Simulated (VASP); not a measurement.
# Driving VASP from ASE on P, part 3 of 3

Do ASE scripts that read P from different structure formats give one answer, and do several routes find one equilibrium volume? All runs use PBEsol. Left out of this account: 1 further run (self-consistent run: a reference on another mesh). The start is a cell from a database of measured crystal structures.

VASP 6.6.1; PBEsol; plane waves and PAW (P).

So far. Step 4 (Relaxing cell and atoms (PBEsol, through ASE)): It ends with a largest force of 0.004 eV/Å and a pressure of 0.00 GPa. Step 5 (Equation of state by an ASE loop (PBEsol)): The fitted volume lies +4.73 % from the relaxed one.

## 6. Relaxation driven by ASE (PBEsol)

Here ASE drives the relaxation and calls VASP for forces and stress at each step.

Contents of run.py:

```python
import numpy as np
from ase.calculators.vasp import Vasp
from ase import Atoms
from ase.optimize import BFGS
from ase.filters import FrechetCellFilter

atoms = Atoms(['P', 'P', 'P', 'P'],
              cell=[[3.3164, 0.0, 0.0], [0.0, 0.0, 4.3793], [1.6582, -5.242, 0.0]],
              scaled_positions=[[0.10162, 0.08068, 0.79676], [0.39838, 0.58068, 0.20324], [0.89838, 0.91932, 0.20324], [0.60162, 0.41932, 0.79676]],
              pbc=True)

calc = Vasp(
    xc='pbesol',
    pp='PBE',
    prec='Accurate',
    encut=400,
    ediff=1e-06,
    nelm=100,
    ismear=-1,
    sigma=0.05,
    lreal=False,
    algo='Normal',
    nbands=16,
    lorbit=11,
    lwave=False,
    lcharg=False,
    kpar=4,
    isif=2,
    pp_version='64',
    setups={'P': ''},
    kpts=(10, 7, 10),
    gamma=True,
    txt='vasp.out',
)
atoms.calc = calc

BFGS(FrechetCellFilter(atoms)).run(fmax=0.02, steps=30)
print("cell (A, degrees):", np.round(atoms.cell.cellpar(), 4))
print("volume (A^3):", round(atoms.get_volume(), 4))
print("energy (eV):", round(atoms.get_potential_energy(), 6))
print("Fermi level (eV):", round(calc.get_fermi_level(), 4))
print("forces (eV/A):")
print(np.round(atoms.get_forces(), 4))
print("stress (GPa, Voigt, tension positive):", np.round(atoms.get_stress() * 160.21766, 3))
```

PAW data sets: P (PBE family, release 64).

Command:

```console
$ export ASE_VASP_COMMAND="mpirun -np 4 vasp_std"
$ python run.py
```

The log of the run:

```text
Step     Time          Energy          fmax
BFGS:    0 --:--:--      -23.017285        0.199541
BFGS:    1 --:--:--      -23.018377        0.183400
BFGS:    2 --:--:--      -23.025963        0.107335
BFGS:    3 --:--:--      -23.026354        0.097041
BFGS:    4 --:--:--      -23.028146        0.114121
BFGS:    5 --:--:--      -23.028687        0.116184
BFGS:    6 --:--:--      -23.031458        0.110106
BFGS:    7 --:--:--      -23.033652        0.098318
BFGS:    8 --:--:--      -23.035093        0.058326
BFGS:    9 --:--:--      -23.035443        0.029261
BFGS:   10 --:--:--      -23.035533        0.017447
cell (A, degrees): [ 3.3136  4.2145  5.4011 90.     72.1361 90.    ]
volume (A^3): 71.7911
energy (eV): -23.034525
Fermi level (eV): 7.1568
forces (eV/A):
[[ 0.     -0.0066 -0.0168]
 [-0.      0.0066 -0.0168]
 [-0.      0.0066  0.0168]
 [ 0.     -0.0066  0.0168]]
stress (GPa, Voigt, tension positive): [-0.033 -0.067 -0.017 -0.    -0.    -0.   ]
```

Elapsed: 3.3 min, on 4 MPI ranks of Intel Xeon Platinum 8259CL at 2.50GHz (Skylake/Cascade Lake), shared host; peak memory 0.77 GiB.

The INCAR that ASE wrote:

```
ENCUT = 400.000000
SIGMA = 0.050000
EDIFF = 1.00e-06
ALGO = Normal
GGA = PS
PREC = Accurate
ISIF = 2
ISMEAR = -1
KPAR = 4
LORBIT = 11
NBANDS = 16
NELM = 100
LCHARG = .FALSE.
LWAVE = .FALSE.
LREAL = .FALSE.
```

ASE turned this into the KPOINTS:

```
KPOINTS created by Atomic Simulation Environment
0
Gamma
10 7 10
0 0 0
```

VASP's own log, vasp.out (the last of its runs):

```text
[... set-up lines as in an earlier step ...]
 entering main loop
       N       E                     dE             d eps       ncg     rms          rms(c)
DAV:   1     0.464314243041E+02    0.46431E+02   -0.73138E+03  3968   0.869E+02
DAV:   2    -0.205560622846E+02   -0.66987E+02   -0.64957E+02  5440   0.148E+02
DAV:   3    -0.232040529746E+02   -0.26480E+01   -0.26337E+01  5344   0.317E+01
DAV:   4    -0.232288249678E+02   -0.24772E-01   -0.24767E-01  4920   0.369E+00
DAV:   5    -0.232292552390E+02   -0.43027E-03   -0.43024E-03  5400   0.442E-01    0.101E+01
DAV:   6    -0.230954036835E+02    0.13385E+00   -0.61625E-02  4704   0.141E+00    0.587E+00
DAV:   7    -0.230359514581E+02    0.59452E-01   -0.10247E-01  4984   0.183E+00    0.252E-01
DAV:   8    -0.230355074596E+02    0.44400E-03   -0.10004E-02  4648   0.641E-01    0.147E-01
DAV:   9    -0.230355361719E+02   -0.28712E-04   -0.42105E-04  5376   0.132E-01    0.729E-02
DAV:  10    -0.230355312807E+02    0.48912E-05   -0.61310E-05  4944   0.436E-02    0.300E-02
DAV:  11    -0.230355327193E+02   -0.14386E-05   -0.72401E-06  4952   0.193E-02    0.946E-03
DAV:  12    -0.230355329060E+02   -0.18672E-06   -0.37731E-07  2600   0.410E-03
   1 F= -.23035533E+02 E0= -.23034525E+02  d E =-.201564E-02
```

Parts of OUTCAR (step 6):

```text
   ENCUT  =  400.0 eV  29.40 Ry    5.42 a.u.   5.40  6.87  8.81*2*pi/ulx,y,z

   NELECT =      20.0000    total number of electrons

 E-fermi :   7.1568

 k-point     1 :       0.0000    0.0000    0.0000
  band No.  band energies     occupation
    ...
      6       2.8385      2.00000
      7       3.1159      2.00000
      8       4.2459      2.00000
      9       4.5609      2.00000
     10       5.7830      2.00000
     11       8.0467      0.00000
     12       8.3227      0.00000
     13       9.0371      0.00000
     14      10.5219      0.00000
     15      12.6006      0.00000
    ...

  Total        0.0149949      0.0299828      0.0077726      0.0000000      0.0000000      0.0000000
  in kB        0.3346445      0.6691334      0.1734616      0.0000000      0.0000000      0.0000000
  external PRESSURE =       0.3924132 kB  Pullay stress =       0.0000000 kB

 POSITION                                       TOTAL-FORCE (eV/Angst)
 -----------------------------------------------------------------------------------
      1.65681     -4.05920      0.31152         0.000000     -0.006566     -0.016849
      1.65681     -1.08145      2.41879        -0.000000      0.006566     -0.016849
      3.31362     -1.08145      3.90301        -0.000000      0.006566      0.016849
      3.31362     -4.05920      1.79574         0.000000     -0.006566      0.016849
 -----------------------------------------------------------------------------------
    total drift:                                0.000000     -0.000000     -0.000000

  FREE ENERGIE OF THE ION-ELECTRON SYSTEM (eV)
  ---------------------------------------------------
  free  energy   TOTEN  =       -23.0355329060 eV

  energy  without entropy=      -23.0335172655  energy(sigma->0) =      -23.03452509

[... 3 parts as in an earlier step ...]

[... 13 further parts left out ...]
```

Numbers from this step:

```
optimizer steps   : 10
volume after bfgs : 17.95 Å³/atom
```

## 7. The runs together

```
                                                run  atoms     mesh  energy (eV/atom)  pressure (GPa)
                  ASE, structure read from a POSCAR      4  10×7×10          -5.75409          -0.971
ASE, structure read from a CIF with its space group      8    8×3×6          -5.75351          -0.944
```

## 8. Total energy, forces and stress (PBEsol, through ASE), changed input

A single point gives energy, forces and stress at these settings. Some settings are moved from the usual, to see what they do.

Edit run.py of step 6 so:

```diff
@@ -3,4 +3,3 @@
 from ase import Atoms
-from ase.optimize import BFGS
-from ase.filters import FrechetCellFilter
+from ase.dft.bandgap import bandgap
 
@@ -15,3 +14,3 @@
     prec='Accurate',
-    encut=400,
+    encut=200,
     ediff=1e-06,
@@ -31,3 +30,3 @@
     kpts=(10, 7, 10),
-    gamma=True,
+    gamma=False,
     txt='vasp.out',
@@ -36,5 +35,2 @@
 
-BFGS(FrechetCellFilter(atoms)).run(fmax=0.02, steps=30)
-print("cell (A, degrees):", np.round(atoms.cell.cellpar(), 4))
-print("volume (A^3):", round(atoms.get_volume(), 4))
 print("energy (eV):", round(atoms.get_potential_energy(), 6))
@@ -44 +40,3 @@
 print("stress (GPa, Voigt, tension positive):", np.round(atoms.get_stress() * 160.21766, 3))
+gap, p1, p2 = bandgap(calc, direct=False)
+print("gap on the mesh (eV):", round(gap, 4))
```

The log of the run:

```text
energy (eV): -22.82913
Fermi level (eV): 6.6064
forces (eV/A):
[[ 0.      0.1233 -0.0737]
 [ 0.     -0.1233 -0.0737]
 [ 0.     -0.1233  0.0737]
 [ 0.      0.1233  0.0737]]
stress (GPa, Voigt, tension positive): [ 3.335  2.022  2.886 -0.    -0.    -0.   ]
gap on the mesh (eV): 0.0
```

Elapsed: 12 s, on 4 MPI ranks; peak memory 0.6 GiB; 40 s of CPU time.

ASE turned this into the INCAR:

```
ENCUT = 200.000000
SIGMA = 0.050000
EDIFF = 1.00e-06
ALGO = Normal
GGA = PS
PREC = Accurate
ISIF = 2
ISMEAR = -1
KPAR = 4
LORBIT = 11
NBANDS = 16
NELM = 100
LCHARG = .FALSE.
LWAVE = .FALSE.
LREAL = .FALSE.
```

The KPOINTS that ASE wrote:

```
KPOINTS created by Atomic Simulation Environment
0
Monkhorst-Pack
10 7 10
0 0 0
```

vasp.out:

```text
[... set-up lines as in an earlier step ...]
 entering main loop
       N       E                     dE             d eps       ncg     rms          rms(c)
DAV:   1     0.241712106592E+02    0.24171E+02   -0.47142E+03  6432   0.487E+02
DAV:   2    -0.215647271592E+02   -0.45736E+02   -0.44208E+02  9016   0.114E+02
DAV:   3    -0.230245931332E+02   -0.14599E+01   -0.14551E+01  8152   0.222E+01
DAV:   4    -0.230363424671E+02   -0.11749E-01   -0.11747E-01  8424   0.228E+00
DAV:   5    -0.230365187481E+02   -0.17628E-03   -0.17627E-03  8328   0.243E-01    0.133E+01
DAV:   6    -0.228960270454E+02    0.14049E+00   -0.55073E-02  7568   0.128E+00    0.785E+00
DAV:   7    -0.228301502543E+02    0.65877E-01   -0.99186E-02  7856   0.174E+00    0.247E-01
DAV:   8    -0.228298165416E+02    0.33371E-03   -0.78237E-03  7424   0.540E-01    0.137E-01
DAV:   9    -0.228298513223E+02   -0.34781E-04   -0.24667E-04  8896   0.955E-02    0.776E-02
DAV:  10    -0.228298522743E+02   -0.95198E-06   -0.38376E-05  7936   0.326E-02    0.223E-02
DAV:  11    -0.228298536194E+02   -0.13451E-05   -0.33787E-06  7896   0.127E-02    0.118E-02
DAV:  12    -0.228298537647E+02   -0.14530E-06   -0.21613E-07  4272   0.291E-03
   1 F= -.22829854E+02 E0= -.22829130E+02  d E =-.144704E-02
```

Parts of OUTCAR (step 8):

```text
   k-points           NKPTS =    200   k-points in BZ     NKDIM =    200   number of bands    NBANDS=     16

   ENCUT  =  200.0 eV  14.70 Ry    3.83 a.u.   3.82  5.05  6.34*2*pi/ulx,y,z

   NELECT =      20.0000    total number of electrons

 E-fermi :   6.6064

 k-point     1 :       0.0500    0.0000    0.0500
  band No.  band energies     occupation
    ...
      6       1.8383      2.00000
      7       2.3413      2.00000
      8       3.7089      2.00000
      9       3.8862      2.00000
     10       5.2369      2.00000
     11       7.3254      0.00000
     12       7.8970      0.00000
     13       8.6987      0.00000
     14       9.4113      0.00000
     15      11.7062      0.00000
    ...

  Total       -1.5848413     -0.9608812     -1.3715565      0.0000000      0.0000000      0.0000000
  in kB      -33.3524506    -20.2214194    -28.8639427      0.0000000      0.0000000      0.0000000
  external PRESSURE =     -27.4792709 kB  Pullay stress =       0.0000000 kB

 POSITION                                       TOTAL-FORCE (eV/Angst)
 -----------------------------------------------------------------------------------
      1.65820     -4.17662      0.35332         0.000000      0.123324     -0.073745
      1.65820     -1.06538      2.54297         0.000000     -0.123324     -0.073745
      3.31640     -1.06538      4.02598         0.000000     -0.123324      0.073745
      3.31640     -4.17662      1.83633         0.000000      0.123324      0.073745
 -----------------------------------------------------------------------------------
    total drift:                               -0.000000      0.000000      0.000000

  FREE ENERGIE OF THE ION-ELECTRON SYSTEM (eV)
  ---------------------------------------------------
  free  energy   TOTEN  =       -22.8298537647 eV

  energy  without entropy=      -22.8284067229  energy(sigma->0) =      -22.82913024

[... 4 parts as in an earlier step ...]

[... 11 further parts left out ...]
```

The run converged; its settings lie outside those of the reference runs, so its numbers are set aside.

Against the sound run on this cell (a single point (PBEsol, through ASE)) the energy at zero smearing moves by +46.8 meV an atom and the pressure by -1.78 GPa.

Settings moved from the usual: ENCUT = 200 and shifted = True.

The cutoff falls from 400 to 200 eV, which shrinks the basis; the stress suffers most (Pulay stress), and PAW energies need not rise evenly as the basis shrinks.

## 9. Outcome

```
energy, ASE, structure read from a POSCAR                   : -5.75409 eV/atom
energy, ASE, structure read from a CIF with its space group : -5.75351 eV/atom
volume from VASP's own relaxation                           : 17.96 Å³/atom
volume from the fit of the ASE volume loop                  : 18.81 Å³/atom
volume from BFGS in ASE                                     : 17.95 Å³/atom
```

**Reading.** With the structure read from a CIF with its space group, ASE's run differs from the first script by +0.6 meV an atom, on the larger cell and its own mesh. The routes to the equilibrium volume agree within 4.81 %. VASP's relaxation keeps the plane waves of its start, while ASE starts VASP afresh at each cell, and a loop at fixed shape can't relax anything but the volume. The bonds form layers, and without a dispersion term the spacing between them, and what depends on it, is unreliable.

[Lines on the potential files, build, host, timing and source positions are cut from VASP's logs without a mark.]

[Logs are printed without paths, hosts, clocks, repeated set-up lines and the standing remarks that a program may print on its own settings, such as how far it seeks lower states.]

[Hosts, paths, dates, database ids (printed as entryN), source tags and the programs' standing remarks are cut or masked in the printed files.]

[A measured line is paired with the nearest computed mode of its activity, which favours agreement.]

[In band tables of VASP the shares of atoms and orbitals are scaled to a sum of 1 inside the atoms' spheres.]
